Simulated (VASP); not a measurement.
**SiAu3: single point with PBE**

Crystal: SiAu3.

```
Si Au
1.0
     0.00000    3.46870    3.46870
     3.46870    0.00000    3.46870
     3.46870    3.46870    0.00000
Si Au
1 3
Direct
  0.50000 0.50000 0.50000
  0.75000 0.75000 0.75000
  0.25000 0.25000 0.25000
  0.00000 0.00000 0.00000
```

The cell comes from a database or a generator and needn't be the stable form of this composition.

The cell isn't the ideal one: Pb replaced by Si, lengths x 0.962, strained and moved within the space group.

```yaml
Program: VASP 6.6.1
Task: single point
Functional: PBE
Potentials_or_basis: VASP PAW PBE potentials, release 64 (Si, Au)
Cutoff: 520 eV
k_mesh: 4 × 4 × 4
Occupations: gaussian, width 0.1 eV
Spin: no spin polarisation
Dipole_correction: no
Further_INCAR_settings: ALGO = Normal; EDIFF = 1e-07; NBANDS = 26
```

The pressure is -13.2 GPa. The band gap on the k mesh is none (metal or under the smearing width).

Levels at points of the mesh, in eV from the Fermi level:
```
           k point  band 15  band 16  band 17  band 18  band 19  band 20  band 21  band 22
(0.00, 0.00, 0.00)    -2.99    -2.99    -2.44     1.39     1.39     1.39     1.71     3.74
(0.50, 0.00, 0.00)    -2.93    -2.93    -2.57    -1.06     1.18     1.18     2.05     2.80
(0.50, 0.50, 0.00)    -2.72    -2.72    -2.58    -2.04    -2.04    -0.31     0.55     4.88
```

Run time: 19 s on 1 thread of Intel(R) Xeon(R) Platinum 8488C (Sapphire Rapids), on a shared host, peak memory 0.2 GiB.

Caveat: the k mesh is coarse (spacing up to 0.39 Å⁻¹), so the values aren't converged. The run has no spin-orbit coupling, so splittings on Au are missing.
